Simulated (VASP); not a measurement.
# ScZn (Pm-3m) in VASP: a series of runs, part 2 of 2

VASP 6.6.1.

## (3) Relaxation of the atoms, r2SCAN

This run uses another cell than the first one, of 18.14 Å³/atom.

File POSCAR:

```
ScZn
1.0
    3.3103274000      0.0000000000      0.0000000000
    0.0000000000      3.3103274000      0.0000000000
    0.0000000000      0.0000000000      3.3103274000
Sc Zn
1 1
Direct
    0.0000000000      0.0000000000      0.0000000000
    0.5000000000      0.5000000000      0.5000000000
```

File INCAR.step1:

```
SYSTEM = ScZn
ALGO     = Normal         ! electronic algorithm
EDIFF    = 1E-4           ! SCF threshold, eV
ENCUT    = 520            ! plane-wave cutoff, eV
GGA      = PE             ! functional
ISMEAR   = -1             ! smearing method
LASPH    = .True.         ! aspherical terms in the spheres
LCHARG   = .False.        ! write CHGCAR
LREAL    = .False.        ! projectors in reciprocal space
LWAVE    = .True.         ! write WAVECAR
NELM     = 60             ! most SCF steps
PREC     = Accurate       ! precision mode
SIGMA    = 0.1            ! smearing width, eV
```

File INCAR.step2:

```
SYSTEM = ScZn
ALGO     = Normal         ! electronic algorithm
EDIFF    = 1E-6           ! SCF threshold, eV
EDIFFG   = -0.01          ! ionic threshold
ENCUT    = 520            ! plane-wave cutoff, eV
IBRION   = 2              ! ionic algorithm
ISIF     = 2              ! what is computed and relaxed
ISMEAR   = -1             ! smearing method
ISTART   = 1            
LASPH    = .True.         ! aspherical terms in the spheres
LCHARG   = .False.        ! write CHGCAR
LMIXTAU  = .True.       
LREAL    = .False.        ! projectors in reciprocal space
LWAVE    = .False.        ! write WAVECAR
METAGGA  = R2SCAN         ! meta-GGA
NELM     = 60             ! most SCF steps
NSW      = 50             ! ionic steps
PREC     = Accurate       ! precision mode
SIGMA    = 0.1            ! smearing width, eV
```

File KPOINTS:

```
k-points
0
Gamma
  10 10 10
  0 0 0
```

Potentials or basis: VASP PAW PBE potentials, release 64 (Sc_sv, Zn).

On the command line:

```bash
$ cat potpaw_PBE.64/Sc_sv/POTCAR potpaw_PBE.64/Zn/POTCAR > POTCAR
$ cp INCAR.step1 INCAR
$ mpirun -np 1 vasp_std > vasp.out
$ cp INCAR.step2 INCAR
$ mpirun -np 1 vasp_std > vasp.out
```

OUTCAR:

```text
SYSTEM = ScZn
   EDIFF = 1E-6
   EDIFFG = -0.01
   ENCUT = 520
   IBRION = 2
   ISIF = 2
   ISMEAR = -1
   ISTART = 1
   LASPH = .True.
   LREAL = .False.
   METAGGA = R2SCAN
   NELM = 60
   NSW = 50
   PREC = Accurate

 ion  position               nearest neighbor table
   1  0.000  0.000  0.000-   2 2.87   2 2.87   2 2.87   2 2.87   2 2.87   2 2.87   2 2.87   2 2.87

   2  0.500  0.500  0.500-   1 2.87   1 2.87   1 2.87   1 2.87   1 2.87   1 2.87   1 2.87   1 2.87

  LATTYP: Found a simple cubic cell.
 ALAT       =     3.3103274000

  Lattice vectors:

 A1 = (   3.3103274000,   0.0000000000,   0.0000000000)
 A2 = (   0.0000000000,   3.3103274000,   0.0000000000)
 A3 = (   0.0000000000,   0.0000000000,   3.3103274000)

Analysis of symmetry for initial positions (statically):
=====================================================================
 Subroutine PRICEL returns:
 Original cell was already a primitive cell.

 Routine SETGRP: Setting up the symmetry group for a
 simple cubic supercell.

 Subroutine GETGRP returns: Found 48 space group operations
 (whereof 48 operations were pure point group operations)
 out of a pool of 48 trial point group operations.

The static configuration has the point symmetry O_h .

Analysis of symmetry for dynamics (positions and initial velocities):
=====================================================================
 Subroutine PRICEL returns:
 Original cell was already a primitive cell.

 Routine SETGRP: Setting up the symmetry group for a
 simple cubic supercell.

 Subroutine GETGRP returns: Found 48 space group operations
 (whereof 48 operations were pure point group operations)
 out of a pool of 48 trial point group operations.

The dynamic configuration has the point symmetry O_h .

 Subroutine INISYM returns: Found 48 space group operations
 (whereof 48 operations are pure point group operations),
 and found     1 'primitive' translations

----------------------------------------------------------------------------------------

                                     Primitive cell

  volume of cell :      36.2755

  direct lattice vectors                    reciprocal lattice vectors
     3.310327400  0.000000000  0.000000000     0.302084924  0.000000000  0.000000000
     0.000000000  3.310327400  0.000000000     0.000000000  0.302084924  0.000000000
     0.000000000  0.000000000  3.310327400     0.000000000  0.000000000  0.302084924

  length of vectors
     3.310327400  3.310327400  3.310327400     0.302084924  0.302084924  0.302084924

  position of ions in fractional coordinates (direct lattice)
     0.000000000  0.000000000  0.000000000
     0.500000000  0.500000000  0.500000000

  ion indices of the primitive-cell ions
   primitive index   ion index
                 1           1
                 2           2

----------------------------------------------------------------------------------------

 KPOINTS: k-points

Automatic generation of k-mesh.
 Grid dimensions read from file:
 generate k-points for:   10   10   10

 Generating k-lattice:

[... 41 lines left out ...]
  0.300000  0.100000  0.100000     24.000000
 [... further k-points ...]
   k-points           NKPTS =     56   k-points in BZ     NKDIM =     56   number of bands    NBANDS=     15
   number of dos      NEDOS =    301   number of ions     NIONS =      2
   total plane-waves  NPLWV =  21952
   dimension x,y,z NGX =    28 NGY =   28 NGZ =   28
   dimension x,y,z NGXF=    56 NGYF=   56 NGZF=   56
   ions per type =               1   1
   NGX,Y,Z   is equivalent  to a cutoff of  14.06, 14.06, 14.06 a.u.
   NGXF,Y,Z  is equivalent  to a cutoff of  28.12, 28.12, 28.12 a.u.
 SYSTEM =  ScZn
   PREC   = accura    normal or accurate (medium, high low for compatibility)
   ISTART =      1    job   : 0-new  1-cont  2-samecut
   ICHARG =      0    charge: 1-file 2-atom 10-const
   ISPIN  =      1    spin polarized calculation?
   LNONCOLLINEAR =      F non collinear calculations
   LSORBIT =      F    spin-orbit coupling
   LASPH  =      T    aspherical Exc in radial PAW
   ENCUT  =  520.0 eV  38.22 Ry    6.18 a.u.   6.16  6.16  6.16*2*pi/ulx,y,z
   NELM   =     60;   NELMIN=  2; NELMDL=  0     # of ELM steps
   EDIFF  = 0.1E-05   stopping-criterion for ELM
   LREAL  =      F    real-space projection
   EDIFFG = -.1E-01   stopping-criterion for IOM
   NSW    =     50    number of steps for IOM
   IBRION =      2    ionic relax: 0-MD 1-quasi-New 2-CG
   NFREE  =      1    steps in history (QN), initial steepest desc. (CG)
   ISIF   =      2    stress and relaxation
   ISYM   =      2    0-nonsym 1-usesym 2-fastsym
   POTIM  = 0.5000    time-step for ionic-motion
   TEBEG  =    0.0;   TEEND  =   0.0 temperature during run
   PSTRESS=    0.0 pullay stress
   NELECT =      23.0000    total number of electrons
   NUPDOWN=      -1.0000    fix difference up-down
   EMIN   =  10.00;   EMAX   =-10.00  energy-range for DOS
   EFERMI =   0.00;   METHOD = LEGACY
   ISMEAR =    -1;   SIGMA  =   0.10  broadening in eV -4-tet -1-fermi 0-gaus
   EFERMI_NEDOS =   21; number of points for ismear=-14 and -15
   IALGO  =     38    algorithm
   IMIX   =      4    mixing-type and parameters
     AMIX     =   0.40;   BMIX     =  1.00
     AMIX_MAG =   1.60;   BMIX_MAG =  1.00
  volume/ion in A,a.u.               =      18.14       122.40
  Fermi-wavevector in a.u.,A,eV,Ry     =   1.406414  2.657737 26.912326  1.978000
  Thomas-Fermi vector in A             =   2.528777
   LORBIT       =      0    0 simple, 1 ext, 2 COOP (PROOUT), +10 PAW based schemes
   METAGGA = R2SCAN    functional components
   LHFCALC =     F    Hartree Fock is set to
   AEXX    =    0.0000 exact exchange contribution
   IVDW    =     0    specifies the selected vdW correction
   LEPSILON=     F    determine dielectric tensor
   LRPA    =     F    only Hartree local field effects (RPA)
 conjugate gradient relaxation of ions
 non-spin polarized calculation
  energy-cutoff  :      520.00
  volume of cell :       36.28
 maximum number of plane-waves:       996
 NGX is ok and might be reduce to    28
   NGX = 13   NGY = 13   NGZ = 13

 number of electron      23.0000008 magnetization

 Free energy of the ion-electron system (eV)
  ---------------------------------------------------
  ext. energy  EPLUGINS =         0.00000000
  ---------------------------------------------------
  free energy    TOTEN  =       -21.12334430 eV

  energy without entropy =      -21.07271246  energy(sigma->0) =      -21.09802838

 E-fermi :   3.8967     XC(G=0): -11.8808

 val. band max:        3.8811433673   @ k =   0.2000   0.2000   0.1000
 cond. band min:       3.9545779820   @ k =   0.3000   0.2000   0.2000
 fundamental gap:      0.0734346147
 Fermi energy:         3.8967248614

 k-point     1 :       0.0000    0.0000    0.0000
  band No.  band energies     occupation
      1     -47.8544      2.00000
      2     -25.4252      2.00000
      3     -25.4252      2.00000
      4     -25.4252      2.00000
      5      -4.3582      2.00000
      6      -3.6769      2.00000
      7      -3.6769      2.00000
      8      -3.3192      2.00000
      9      -3.3192      2.00000
     10      -3.3192      2.00000
     11       4.0710      0.29803
     12       4.0710      0.29803
     13       7.1478      0.00000
     14       7.1478      0.00000
[... 401 lines left out ...]
      2     -25.5571      2.00000
      3     -25.4317      2.00000
      4     -25.4299      2.00000
      5      -3.5767      2.00000
      6      -3.5339      2.00000
      7      -3.4198      2.00000
      8      -3.3854      2.00000
      9      -3.3253      2.00000
     10      -2.5810      2.00000
     11       2.6556      1.99999
     12       4.2875      0.03938
     13       5.5337      0.00000
     14       5.6170      0.00000
     15       6.8707      0.00000

 [... further k-points ...]

------------------------ aborting loop because EDIFF is reached ----------------------------------------

  FORCE on cell =-STRESS in cart. coord.  units (eV):
  Direction    XX          YY          ZZ          XY          YZ          ZX
  --------------------------------------------------------------------------------------
  -------------------------------------------------------------------------------------
  Total        0.4633030      0.4633030      0.4633030      0.0000000     -0.0000000      0.0000000
  in kB       20.4626977     20.4626977     20.4626977      0.0000000     -0.0000000      0.0000000
  external PRESSURE =      20.4626977 kB  Pullay stress =       0.0000000 kB

 VOLUME and BASIS-vectors are now :
 -----------------------------------------------------------------------------
  energy-cutoff  :      520.00
  volume of cell :       36.28
      direct lattice vectors                 reciprocal lattice vectors
     3.310327400  0.000000000  0.000000000     0.302084924  0.000000000  0.000000000
     0.000000000  3.310327400  0.000000000     0.000000000  0.302084924  0.000000000
     0.000000000  0.000000000  3.310327400     0.000000000  0.000000000  0.302084924

 POSITION                                       TOTAL-FORCE (eV/Angst)
 -----------------------------------------------------------------------------------
      0.00000      0.00000      0.00000         0.000000      0.000000      0.000000
      1.65516      1.65516      1.65516         0.000000      0.000000      0.000000
 -----------------------------------------------------------------------------------
    total drift:                                0.000000      0.000000      0.000000

  FREE ENERGIE OF THE ION-ELECTRON SYSTEM (eV)
  ---------------------------------------------------
  free  energy   TOTEN  =       -21.1233443014 eV

  energy  without entropy=      -21.0727124599  energy(sigma->0) =      -21.09802838

 reached required accuracy - stopping structural energy minimisation
```

It took 79 s on 1 thread of AMD EPYC 9R45 (Zen 5), shared host; peak memory 0.16 GiB.

What came out:

```
Free energy             : -21.1233 eV
Pressure after relaxing : 2.0 GPa
Band gap on the k mesh  : zero (an odd number of electrons rules out a gap without spin polarisation)
```

Final structure:
```
CELL_PARAMETERS angstrom
3.31033 0.00000 0.00000
0.00000 3.31033 0.00000
0.00000 0.00000 3.31033
ATOMIC_POSITIONS crystal
Sc 0.00000 0.00000 0.00000
Zn 0.50000 0.50000 0.50000
```

Levels at points of the mesh, in eV from the Fermi level:
```tsv
k point	band 9	band 10	band 11	band 12	band 13	band 14	band 15
(0.00, 0.00, 0.00)	-7.22	-7.22	0.17	0.17	3.25	3.25	3.25
(0.50, 0.00, 0.00)	-7.19	-4.77	-3.93	0.52	1.38	1.38	3.28
(0.50, 0.50, 0.00)	-7.04	-3.80	-0.80	-0.80	0.39	2.36	2.36
(0.50, 0.50, 0.50)	-7.04	-1.90	-1.90	-1.90	1.05	4.09	4.09
```

Caveat: the relaxation stopped at its first step, so nothing moved; the PAW data sets were made with another functional, which shifts forces and pressure a little.

## (4) Relaxation of the atoms, r2SCAN

This run uses another cell than the first one, of 19.62 Å³/atom.

File POSCAR:

```
ScZn
1.0
    3.3980587100      0.0000000000      0.0000000000
    0.0000000000      3.3980587100      0.0000000000
    0.0000000000      0.0000000000      3.3980587100
Sc Zn
1 1
Direct
    0.0000000000      0.0000000000      0.0000000000
    0.5000000000      0.5000000000      0.5000000000
```

File INCAR.step1:

```
ALGO = Normal
EDIFF = 1E-4
ENCUT = 520
GGA = PE
ISMEAR = -1
LASPH = T
LCHARG = F
LREAL = F
LWAVE = T
NELM = 100
PREC = Accurate
SIGMA = 0.1
```

File INCAR.step2:

```
ALGO = Normal
EDIFF = 1E-6
EDIFFG = -0.01
ENCUT = 520
IBRION = 2
ISIF = 2
ISMEAR = -1
ISTART = 1
LASPH = T
LCHARG = F
LMIXTAU = T
LREAL = F
LWAVE = F
METAGGA = R2SCAN
NELM = 100
NSW = 50
PREC = Accurate
SIGMA = 0.1
```

File KPOINTS:

```
k-points
0
Gamma
  10 10 10
```

Potentials or basis: VASP PAW PBE potentials, release 64 (Sc_sv, Zn).

On the command line:

```bash
$ cat potpaw_PBE.64/Sc_sv/POTCAR potpaw_PBE.64/Zn/POTCAR > POTCAR
$ cp INCAR.step1 INCAR
$ mpirun -np 1 vasp_std > vasp.out
$ cp INCAR.step2 INCAR
$ mpirun -np 1 vasp_std > vasp.out
```

OUTCAR:

```text
EDIFF = 1E-6
   EDIFFG = -0.01
   ENCUT = 520
   IBRION = 2
   ISIF = 2
   ISMEAR = -1
   ISTART = 1
   LASPH = T
   LREAL = F
   METAGGA = R2SCAN
   NELM = 100
   NSW = 50
   PREC = Accurate

 ion  position               nearest neighbor table
   1  0.000  0.000  0.000-   2 2.94   2 2.94   2 2.94   2 2.94   2 2.94   2 2.94   2 2.94   2 2.94

   2  0.500  0.500  0.500-   1 2.94   1 2.94   1 2.94   1 2.94   1 2.94   1 2.94   1 2.94   1 2.94

  LATTYP: Found a simple cubic cell.
 ALAT       =     3.3980587100

  Lattice vectors:

[... 621 lines left out ...]

  FORCE on cell =-STRESS in cart. coord.  units (eV):
  Direction    XX          YY          ZZ          XY          YZ          ZX
  --------------------------------------------------------------------------------------
  -------------------------------------------------------------------------------------
  Total       -0.9956361     -0.9956361     -0.9956361      0.0000000      0.0000000     -0.0000000
  in kB      -40.6554335    -40.6554335    -40.6554335      0.0000000      0.0000000     -0.0000000
  external PRESSURE =     -40.6554335 kB  Pullay stress =       0.0000000 kB

 VOLUME and BASIS-vectors are now :
 -----------------------------------------------------------------------------
  energy-cutoff  :      520.00
  volume of cell :       39.24
      direct lattice vectors                 reciprocal lattice vectors
     3.398058710  0.000000000  0.000000000     0.294285675  0.000000000  0.000000000
     0.000000000  3.398058710  0.000000000     0.000000000  0.294285675  0.000000000
     0.000000000  0.000000000  3.398058710     0.000000000  0.000000000  0.294285675

 POSITION                                       TOTAL-FORCE (eV/Angst)
 -----------------------------------------------------------------------------------
      0.00000      0.00000      0.00000         0.000000      0.000000      0.000000
      1.69903      1.69903      1.69903         0.000000      0.000000      0.000000
 -----------------------------------------------------------------------------------
    total drift:                                0.000000      0.000000      0.000000

  FREE ENERGIE OF THE ION-ELECTRON SYSTEM (eV)
  ---------------------------------------------------
  free  energy   TOTEN  =       -21.1001382803 eV

  energy  without entropy=      -21.0487724178  energy(sigma->0) =      -21.07445535

 reached required accuracy - stopping structural energy minimisation
```

Wall time 2.1 min (1 thread of Intel Xeon 8481C, shared host); peak memory 0.19 GiB.

What came out:

| Quantity | Value |
| --- | --- |
| Free energy | -21.1001 eV |
| Pressure after relaxing | -4.1 GPa |
| Band gap on the k mesh | zero (an odd number of electrons rules out a gap without spin polarisation) |

Final structure:
```yaml
crystal:
  lattice:
    - [3.39806, 0.00000, 0.00000]
    - [0.00000, 3.39806, 0.00000]
    - [0.00000, 0.00000, 3.39806]
  atoms:
    - { symbol: Sc, position: [0.00000, 0.00000, 0.00000] }
    - { symbol: Zn, position: [0.50000, 0.50000, 0.50000] }
```

Caveat: the relaxation stopped at its first step, so nothing moved; the PAW data sets were made with another functional, which shifts forces and pressure a little.

## (5) Overview

| cell | gap on the mesh (eV) | pressure (GPa) |
| --- | --- | --- |
| atoms relaxed from a = 3.288 Å, 2 atoms | none | 4.0 |
| atoms relaxed from a = 3.310 Å, 2 atoms | none | 2.0 |
| atoms relaxed from a = 3.398 Å, 2 atoms | none | -4.1 |

Alike in all rows: task relaxation of the atoms; level r2SCAN; potentials or basis VASP PAW PBE potentials, release 64 (Sc_sv, Zn); no spin polarisation; k mesh 10 × 10 × 10; cutoff (eV) 520; smearing fermi-dirac 0.1 eV.

Caveats: the relaxation stopped at its first step, so nothing moved; the PAW data sets were made with another functional, which shifts forces and pressure a little.

Total energies depend on the potentials used, so only differences within one code and one set of settings carry meaning.

The gap in the log of VASP goes by the Fermi energy; the results here count the filled bands.